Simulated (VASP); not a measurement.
# NaSe (Fm-3m) in VASP: further runs

Aim: see how the results for NaSe move with the level of theory and the settings. Levels: PBEsol+D3(BJ), BLYP+D3(BJ), LDA. Tasks: single point, relaxation of cell and atoms.

Program: VASP 6.6.1. These are calculated values, not measurements. Logs are shortened: lines on timing, memory, paths and dates and some standing lists are left out, and cuts for length are marked.

## Step 1: The cell of the first run

It takes space group Fm-3m (No. 225, cubic). Conventional cell: a = 5.695 Å, b = 5.695 Å, c = 5.695 Å, α = 90.00°, β = 90.00°, γ = 90.00°. Within 3.8 Å of Na (site symmetry m-3m) lie 6 Se at 2.85 Å. Se (site symmetry m-3m) has 6 Na at 2.85 Å within 3.8 Å.

## Step 2: Single point, PBEsol+D3(BJ)

INCAR

```
SYSTEM = NaSe
ALGO = Normal ; EDIFF = 1E-6
ENCUT = 500 ; GGA = PS
GGA_COMPAT = .FALSE. ; ISIF = 2
ISMEAR = 1 ; IVDW = 12
LASPH = .TRUE. ; LCHARG = .TRUE.
LELF = .TRUE. ; LREAL = .FALSE.
LVHAR = .TRUE. ; LWAVE = .FALSE.
NBANDS = 14 ; NELM = 120
PREC = Accurate ; SIGMA = 0.1
```

KPOINTS

```
k-points
0
G
  10 10 10
  0 0 0
```

POSCAR

```
NaSe
1.0
    0.0000000000      2.8472760790      2.8472760790
    2.8472760790      0.0000000000      2.8472760790
    2.8472760790      2.8472760790      0.0000000000
Na Se
1 1
Direct
    0.0000000000      0.0000000000      0.0000000000
    0.5000000000      0.5000000000      0.5000000000
```

Potentials or basis: VASP PAW PBE potentials, release 64 (Na_pv, Se).

Started as:

```
cat potpaw_PBE.64/Na_pv/POTCAR potpaw_PBE.64/Se/POTCAR > POTCAR
mpirun -np 1 vasp_std > vasp.out
```

OUTCAR:

```text
SYSTEM = NaSe
   EDIFF = 1E-6
   ENCUT = 500
   GGA = PS
   ISIF = 2
   ISMEAR = 1
   IVDW = 12
   LASPH = .TRUE.
   LREAL = .FALSE.
   NELM = 120
   PREC = Accurate
 IVDW          = 12

 ion  position               nearest neighbor table
   1  0.000  0.000  0.000-
   2  0.500  0.500  0.500-

  LATTYP: Found a face centered cubic cell.
 ALAT       =     5.6945521580

  Lattice vectors:

 A1 = (   0.0000000000,   2.8472760790,   2.8472760790)
 A2 = (   2.8472760790,   0.0000000000,   2.8472760790)
 A3 = (   2.8472760790,   2.8472760790,   0.0000000000)

Analysis of symmetry for initial positions (statically):
=====================================================================
 Subroutine PRICEL returns:
 Original cell was already a primitive cell.

 Routine SETGRP: Setting up the symmetry group for a
 face centered cubic supercell.

 Subroutine GETGRP returns: Found 48 space group operations
 (whereof 48 operations were pure point group operations)
 out of a pool of 48 trial point group operations.

The static configuration has the point symmetry O_h .

Analysis of symmetry for dynamics (positions and initial velocities):
=====================================================================
 Subroutine PRICEL returns:
 Original cell was already a primitive cell.

 Routine SETGRP: Setting up the symmetry group for a
 face centered cubic supercell.

 Subroutine GETGRP returns: Found 48 space group operations
 (whereof 48 operations were pure point group operations)
 out of a pool of 48 trial point group operations.

The dynamic configuration has the point symmetry O_h .

 Subroutine INISYM returns: Found 48 space group operations
 (whereof 48 operations are pure point group operations),
 and found     1 'primitive' translations

----------------------------------------------------------------------------------------

                                     Primitive cell

  volume of cell :      46.1656

  direct lattice vectors                    reciprocal lattice vectors
     0.000000000  2.847276079  2.847276079    -0.175606434  0.175606434  0.175606434
     2.847276079  0.000000000  2.847276079     0.175606434 -0.175606434  0.175606434
     2.847276079  2.847276079  0.000000000     0.175606434  0.175606434 -0.175606434

  length of vectors
     4.026656447  4.026656447  4.026656447     0.304159267  0.304159267  0.304159267

  position of ions in fractional coordinates (direct lattice)
     0.000000000  0.000000000  0.000000000
[... 89 lines left out ...]
   NELECT =      13.0000    total number of electrons
   NUPDOWN=      -1.0000    fix difference up-down
   EMIN   =  10.00;   EMAX   =-10.00  energy-range for DOS
   EFERMI =   0.00;   METHOD = LEGACY
   ISMEAR =     1;   SIGMA  =   0.10  broadening in eV -4-tet -1-fermi 0-gaus
   EFERMI_NEDOS =   21; number of points for ismear=-14 and -15
   IALGO  =     38    algorithm
   IMIX   =      4    mixing-type and parameters
     AMIX     =   0.40;   BMIX     =  1.00
     AMIX_MAG =   1.60;   BMIX_MAG =  1.00
  volume/ion in A,a.u.               =      23.08       155.77
  Fermi-wavevector in a.u.,A,eV,Ry     =   1.073041  2.027754 15.665983  1.151417
  Thomas-Fermi vector in A             =   2.208829
   LORBIT       =      0    0 simple, 1 ext, 2 COOP (PROOUT), +10 PAW based schemes
   GGA     = PS    functional components
   LHFCALC =     F    Hartree Fock is set to
   AEXX    =    0.0000 exact exchange contribution
   IVDW    =    12    specifies the selected vdW correction
   LEPSILON=     F    determine dielectric tensor
   LRPA    =     F    only Hartree local field effects (RPA)
 non-spin polarized calculation
 Methfessel and Paxton  Order N= 1 SIGMA  =   0.10
  energy-cutoff  :      500.00
  volume of cell :       46.17
 maximum number of plane-waves:      1211
 NGX is ok and might be reduce to    30
   NGX = 15   NGY = 15   NGZ = 15

 number of electron      12.9999994 magnetization

 Free energy of the ion-electron system (eV)
  ---------------------------------------------------
  ext. energy  EPLUGINS =         0.00000000
  ---------------------------------------------------
  free energy    TOTEN  =        -5.94560874 eV

  energy without entropy =       -5.94594501  energy(sigma->0) =       -5.94572083

 E-fermi :   0.8220     XC(G=0):  -8.8738

 val. band max:        0.7903990321   @ k =   0.4000   0.1000   0.0000
 cond. band min:       0.8512397647   @ k =   0.5000   0.1000   0.0000
 fundamental gap:      0.0608407326
 Fermi energy:         0.8219875630

 k-point     1 :       0.0000    0.0000    0.0000
  band No.  band energies     occupation
      1     -20.9913      2.00000
      2     -20.9913      2.00000
      3     -20.9913      2.00000
      4     -10.9660      2.00000
      5       1.4220     -0.00000
      6       1.4220     -0.00000
      7       1.4220     -0.00000
      8       5.2727      0.00000
      9       9.6933      0.00000
     10       9.6933      0.00000
     11       9.6933      0.00000
     12      12.2765      0.00000
     13      12.2765      0.00000
     14      12.6528      0.00000
[... 377 lines left out ...]
      1     -21.0109      2.00000
      2     -20.9988      2.00000
      3     -20.9980      2.00000
      4     -10.3098      2.00000
      5      -1.2026      2.00000
      6       0.3238      2.00000
      7       0.4921      2.00003
      8       6.9466      0.00000
      9       7.3297      0.00000
     10      10.5799      0.00000
     11      12.3869      0.00000
     12      13.4447      0.00000
     13      14.7093      0.00000
     14      17.9154      0.00000

 [... further k-points ...]

------------------------ aborting loop because EDIFF is reached ----------------------------------------

 Edisp (eV)   -0.55244

 E8    (eV) :    -0.3693

  FORCE on cell =-STRESS in cart. coord.  units (eV):
  Direction    XX          YY          ZZ          XY          YZ          ZX
  --------------------------------------------------------------------------------------
  -------------------------------------------------------------------------------------
  Total       0.02207     0.02207     0.02207     0.00000     0.00000     0.00000
  in kB       0.76601     0.76601     0.76601     0.00000     0.00000     0.00000
  external pressure =        0.77 kB  Pullay stress =        0.00 kB

 VOLUME and BASIS-vectors are now :
 -----------------------------------------------------------------------------
  energy-cutoff  :      500.00
  volume of cell :       46.17
      direct lattice vectors                 reciprocal lattice vectors
     0.000000000  2.847276079  2.847276079    -0.175606434  0.175606434  0.175606434
     2.847276079  0.000000000  2.847276079     0.175606434 -0.175606434  0.175606434
     2.847276079  2.847276079  0.000000000     0.175606434  0.175606434 -0.175606434

 POSITION                                       TOTAL-FORCE (eV/Angst)
 -----------------------------------------------------------------------------------
      0.00000      0.00000      0.00000         0.000000      0.000000     -0.000000
      2.84728      2.84728      2.84728         0.000000     -0.000000      0.000000
 -----------------------------------------------------------------------------------
    total drift:                               -0.000000      0.000000      0.000000

  FREE ENERGIE OF THE ION-ELECTRON SYSTEM (eV)
  ---------------------------------------------------
  free  energy   TOTEN  =        -6.4980522916 eV

  energy  without entropy=       -6.4983885617  energy(sigma->0) =       -6.49816438
```

Wall time 25 s (1 thread of Intel Xeon 8259CL, shared host); peak memory 0.19 GiB.

What came out:

| Property | Result |
| --- | --- |
| Free energy | -6.4981 eV |
| Pressure | 0.1 GPa |
| Band gap on the k mesh | zero (an odd number of electrons rules out a gap without spin polarisation) |
| Dispersion energy per atom | -0.276 eV |

Caveat: the PAW data sets were made with another functional, which shifts forces and pressure a little; an odd number of electrons without spin polarisation forces a metal; a magnetic or distorted state may lie lower.

## Step 3: Relaxation of cell and atoms, BLYP+D3(BJ)

This run uses another cell than the first one, of 26.82 Å³/atom.

INCAR

```
SYSTEM = NaSe
  PREC = Accurate
  ENCUT = 500
  EDIFF = 1E-7
  ISMEAR = 1
  SIGMA = 0.1
  LREAL = .False.
  LASPH = .True.
  NELM = 120
  ALGO = Normal
  ISIF = 3
  LWAVE = .False.
  LCHARG = .False.
  GGA = B5
  ALDAX = 1.0
  AGGAX = 1.0
  AGGAC = 1.0
  ALDAC = 0.0
  IVDW = 12
  VDW_S6 = 1.0
  VDW_S8 = 2.6996
  VDW_A1 = 0.4298
  VDW_A2 = 4.2359
  IBRION = 2
  NSW = 80
  EDIFFG = -0.01
  GGA_COMPAT = .False.
  NELMIN = 4
```

KPOINTS

```
Automatic mesh
0
Gamma
  10 10 10
  0 0 0
```

POSCAR

```
NaSe
1.0
    0.0000000000      2.9932610000      2.9932610000
    2.9932610000      0.0000000000      2.9932610000
    2.9932610000      2.9932610000      0.0000000000
Na Se
1 1
Direct
    0.0000000000      0.0000000000      0.0000000000
    0.5000000000      0.5000000000      0.5000000000
```

Potentials or basis: VASP PAW PBE potentials, release 64 (Na_pv, Se).

Started as:

```
cat potpaw_PBE.64/Na_pv/POTCAR potpaw_PBE.64/Se/POTCAR > POTCAR
mpirun -np 1 vasp_std > vasp.out
```

Run time: 85 s. Hardware: 1 thread of Intel Xeon 8259CL, shared host; peak memory 0.21 GiB.

Results (log left out):

- Free energy: -6.3021 eV
- Relaxed volume: 23.44 Å³/atom
- Relaxed cell: a = 4.047 Å, b = 4.047 Å, c = 4.047 Å, α = 60.00°, β = 60.00°, γ = 60.00°
- Space group after relaxing (to 0.1 Å): Fm-3m (No. 225)
- Energy gained by relaxing: 36.4 meV/atom
- Ionic steps: 4
- Pressure after relaxing: 0.0 GPa
- Band gap on the k mesh: zero (an odd number of electrons rules out a gap without spin polarisation)
- Dispersion energy per atom: -0.675 eV

Step by step:
| step | energy change (eV) | largest force (eV/Å) | pressure (GPa) | volume (Å³) |
| --- | --- | --- | --- | --- |
| 1 | 0.0000 | 0.0000 | -3.08 | 53.64 |
| 2 | -0.0581 | 0.0000 | -1.60 | 49.74 |
| 3 | -0.0729 | 0.0000 | -0.09 | 47.02 |
| 4 | -0.0729 | 0.0000 | 0.01 | 46.87 |

Final structure:
```
CELL_PARAMETERS angstrom
0.00000 2.86178 2.86178
2.86178 0.00000 2.86178
2.86178 2.86178 0.00000
ATOMIC_POSITIONS crystal
Na 0.00000 0.00000 0.00000
Se 0.50000 0.50000 0.50000
```

Levels at points of the mesh, in eV from the Fermi level:
```csv
k point,band 3,band 4,band 5,band 6,band 7,band 8,band 9,band 10
"(0.00, 0.00, 0.00)",-22.38,-11.72,0.56,0.56,0.56,4.69,9.07,9.07
"(0.50, 0.00, 0.00)",-22.38,-11.09,-2.62,0.09,0.09,5.88,8.90,8.90
"(0.50, 0.50, 0.00)",-22.39,-10.97,-2.23,-0.53,-0.53,5.62,6.01,12.09
```

Caveat: the PAW data sets were made with another functional, which shifts forces and pressure a little; an odd number of electrons without spin polarisation forces a metal; a magnetic or distorted state may lie lower.

## Step 4: Relaxation of cell and atoms, LDA

This run uses another cell than the first one, of 26.82 Å³/atom.

INCAR

```
PREC = Accurate
ENCUT = 500
EDIFF = 1E-7
ISMEAR = 1
SIGMA = 0.1
LREAL = F
LASPH = T
NELM = 120
ALGO = Normal
ISIF = 3
LWAVE = F
LCHARG = F
GGA = CA
IBRION = 2
NSW = 80
EDIFFG = -0.01
GGA_COMPAT = F
NELMIN = 4
```

KPOINTS

```
Automatic mesh
0
Gamma
  10 10 10
```

POSCAR is that of step 3.

Potentials or basis: VASP PAW LDA potentials, release 64 (Na_pv, Se).

Started as:

```
cat potpaw_LDA.64/Na_pv/POTCAR potpaw_LDA.64/Se/POTCAR > POTCAR
mpirun -np 1 vasp_std > vasp.out
```

OUTCAR:

```text
PREC = Accurate
   ENCUT = 500
   EDIFF = 1E-7
   ISMEAR = 1
   LREAL = F
   LASPH = T
   NELM = 120
   ISIF = 3
   GGA = CA
   IBRION = 2
   NSW = 80
   EDIFFG = -0.01
   NELMIN = 4

 ion  position               nearest neighbor table
   1  0.000  0.000  0.000-
   2  0.500  0.500  0.500-

  LATTYP: Found a face centered cubic cell.
 ALAT       =     5.9865220000

  Lattice vectors:

 A1 = (   0.0000000000,   2.9932610000,   2.9932610000)
 A2 = (   2.9932610000,   0.0000000000,   2.9932610000)
 A3 = (   2.9932610000,   2.9932610000,   0.0000000000)

Analysis of symmetry for initial positions (statically):
=====================================================================
 Subroutine PRICEL returns:
 Original cell was already a primitive cell.

[... 179 lines left out ...]
 k-point     1 :       0.0000    0.0000    0.0000
  band No.  band energies     occupation
      1     -22.2276      2.00000
      2     -22.2276      2.00000
      3     -22.2276      2.00000
      4     -11.5099      2.00000
      5       0.3533     -0.00000
      6       0.3533     -0.00000
      7       0.3533     -0.00000
      8       3.5274      0.00000
      9       8.5862      0.00000
     10       8.5862      0.00000
[... 406 lines left out ...]
--------------------------------------- Ionic step        4  -------------------------------------------

 number of electron      13.0000009 magnetization

 Free energy of the ion-electron system (eV)
  ---------------------------------------------------
  ext. energy  EPLUGINS =         0.00000000
  ---------------------------------------------------
  free energy    TOTEN  =        -6.38452397 eV

  energy without entropy =       -6.38480110  energy(sigma->0) =       -6.38461635

 E-fermi :   0.7787     XC(G=0):  -9.0909

 val. band max:        0.7481491777   @ k =   0.4000   0.1000   0.0000
 cond. band min:       0.8081428796   @ k =   0.5000   0.1000   0.0000
 fundamental gap:      0.0599937019
 Fermi energy:         0.7786602549

 k-point     1 :       0.0000    0.0000    0.0000
  band No.  band energies     occupation
      1     -21.1923      2.00000
      2     -21.1923      2.00000
      3     -21.1923      2.00000
      4     -11.0032      2.00000
      5       1.3745     -0.00000
      6       1.3745     -0.00000
      7       1.3745     -0.00000
      8       5.1001      0.00000
      9       9.6252      0.00000
     10       9.6252      0.00000
[... 328 lines left out ...]
  FREE ENERGIE OF THE ION-ELECTRON SYSTEM (eV)
  ---------------------------------------------------
  free  energy   TOTEN  =        -6.3845239677 eV

  energy  without entropy=       -6.3848011004  energy(sigma->0) =       -6.38461635

 reached required accuracy - stopping structural energy minimisation
```

It took 35 s on 1 thread of Intel Xeon 8259CL, shared host; peak memory 0.17 GiB.

What came out:

```
Free energy                           : -6.3845 eV
Relaxed volume                        : 23.19 Å³/atom
Relaxed cell                          : a = 4.033 Å, b = 4.033 Å, c = 4.033 Å, α = 60.00°, β = 60.00°, γ = 60.00°
Space group after relaxing (to 0.1 Å) : Fm-3m (No. 225)
Energy gained by relaxing             : 41.4 meV/atom
Ionic steps                           : 4
Pressure after relaxing               : 0.0 GPa
Band gap on the k mesh                : zero (an odd number of electrons rules out a gap without spin polarisation)
```

Step by step:
```
step  energy change (eV)  largest force (eV/Å)  pressure (GPa)  volume (Å³)
   1              0.0000                0.0000           -3.21        53.64
   2             -0.0643                0.0000           -1.75        49.58
   3             -0.0825                0.0000           -0.23        46.75
   4             -0.0827                0.0000            0.04        46.37
```

Final structure:
```
Na Se
1.0
     0.00000    2.85151    2.85151
     2.85151    0.00000    2.85151
     2.85151    2.85151    0.00000
Na Se
1 1
Direct
  0.00000 0.00000 0.00000
  0.50000 0.50000 0.50000
```

Levels at points of the mesh, in eV from the Fermi level:
```csv
k point,band 5,band 6,band 7,band 8,band 9,band 10
"(0.00, 0.00, 0.00)",0.60,0.60,0.60,4.32,8.85,8.85
"(0.50, 0.00, 0.00)",-2.77,0.10,0.10,5.49,8.69,8.69
"(0.50, 0.50, 0.00)",-2.37,-0.55,-0.55,5.38,5.61,11.73
```

Caveat: an odd number of electrons without spin polarisation forces a metal; a magnetic or distorted state may lie lower.

## Step 5: Relaxation of cell and atoms, PBEsol+D3(BJ)

This run uses another cell than the first one, of 26.82 Å³/atom.

INCAR

```
PREC = Accurate
ENCUT = 500
EDIFF = 1E-7
ISMEAR = 1
SIGMA = 0.1
LREAL = False
LASPH = True
NELM = 120
ALGO = Normal
ISIF = 3
LWAVE = False
LCHARG = False
GGA = PS
IVDW = 12
IBRION = 2
NSW = 80
EDIFFG = -0.01
GGA_COMPAT = False
NELMIN = 4
```

KPOINTS is that of step 4.

POSCAR is that of step 4.

Potentials or basis: VASP PAW PBE potentials, release 64 (Na_pv, Se).

Started as:

```
cat potpaw_PBE.64/Na_pv/POTCAR potpaw_PBE.64/Se/POTCAR > POTCAR
mpirun -np 1 vasp_std > vasp.out
```

Wall time 49 s (1 thread of Intel Xeon 8259CL, shared host); peak memory 0.21 GiB.

It converged, with:

* Free energy: -6.4984 eV
* Relaxed volume: 23.14 Å³/atom
* Relaxed cell: a = 4.030 Å, b = 4.030 Å, c = 4.030 Å, α = 60.00°, β = 60.00°, γ = 60.00°
* Space group after relaxing (to 0.1 Å): Fm-3m (No. 225)
* Energy gained by relaxing: 42.0 meV/atom
* Ionic steps: 4
* Pressure after relaxing: 0.0 GPa
* Band gap on the k mesh: zero (an odd number of electrons rules out a gap without spin polarisation)
* Dispersion energy per atom: -0.276 eV

Step by step:
| step | energy change (eV) | largest force (eV/Å) | pressure (GPa) | volume (Å³) |
| --- | --- | --- | --- | --- |
| 1 | 0.0000 | 0.0000 | -3.21 | 53.64 |
| 2 | -0.0647 | 0.0000 | -1.78 | 49.58 |
| 3 | -0.0837 | 0.0000 | -0.24 | 46.69 |
| 4 | -0.0840 | 0.0000 | 0.02 | 46.27 |

Final structure:
```yaml
crystal:
  lattice:
    - [0.00000, 2.84945, 2.84945]
    - [2.84945, 0.00000, 2.84945]
    - [2.84945, 2.84945, 0.00000]
  atoms:
    - { symbol: Na, position: [0.00000, 0.00000, 0.00000] }
    - { symbol: Se, position: [0.50000, 0.50000, 0.50000] }
```

Levels at points of the mesh, in eV from the Fermi level:
```csv
k point,band 5,band 6,band 7,band 8,band 9,band 10
"(0.00, 0.00, 0.00)",0.60,0.60,0.60,4.44,8.87,8.87
"(0.50, 0.00, 0.00)",-2.77,0.10,0.10,5.52,8.76,8.76
"(0.50, 0.50, 0.00)",-2.38,-0.55,-0.55,5.53,5.60,11.80
```

Caveat: the PAW data sets were made with another functional, which shifts forces and pressure a little; an odd number of electrons without spin polarisation forces a metal; a magnetic or distorted state may lie lower.

## Step 6: The runs side by side

| task | level | potentials or basis | cell | gap on the mesh (eV) | pressure (GPa) | relaxed volume (Å³/atom) |
| --- | --- | --- | --- | --- | --- | --- |
| single point | PBEsol+D3(BJ) | VASP PAW PBE potentials, release 64 (Na_pv, Se) | a = 4.027 Å, angles 60.0°, 2 atoms | none | 0.1 | - |
| relaxation of cell and atoms | BLYP+D3(BJ) | VASP PAW PBE potentials, release 64 (Na_pv, Se) | relaxed from a = 4.233 Å, angles 60.0°, 2 atoms | none | 0.0 | 23.44 |
| relaxation of cell and atoms | LDA | VASP PAW LDA potentials, release 64 (Na_pv, Se) | relaxed from a = 4.233 Å, angles 60.0°, 2 atoms | none | 0.0 | 23.19 |
| relaxation of cell and atoms | PBEsol+D3(BJ) | VASP PAW PBE potentials, release 64 (Na_pv, Se) | relaxed from a = 4.233 Å, angles 60.0°, 2 atoms | none | 0.0 | 23.14 |

Alike in all rows: no spin polarisation; k mesh 10 × 10 × 10; cutoff (eV) 500; smearing methfessel-paxton 0.1 eV.

Caveats: an odd number of electrons without spin polarisation forces a metal; a magnetic or distorted state may lie lower; the PAW data sets were made with another functional, which shifts forces and pressure a little (at least some runs).

Absolute energies hang on the potentials; compare differences alone.

The gap in the log of VASP goes by the Fermi energy; the results here count the filled bands.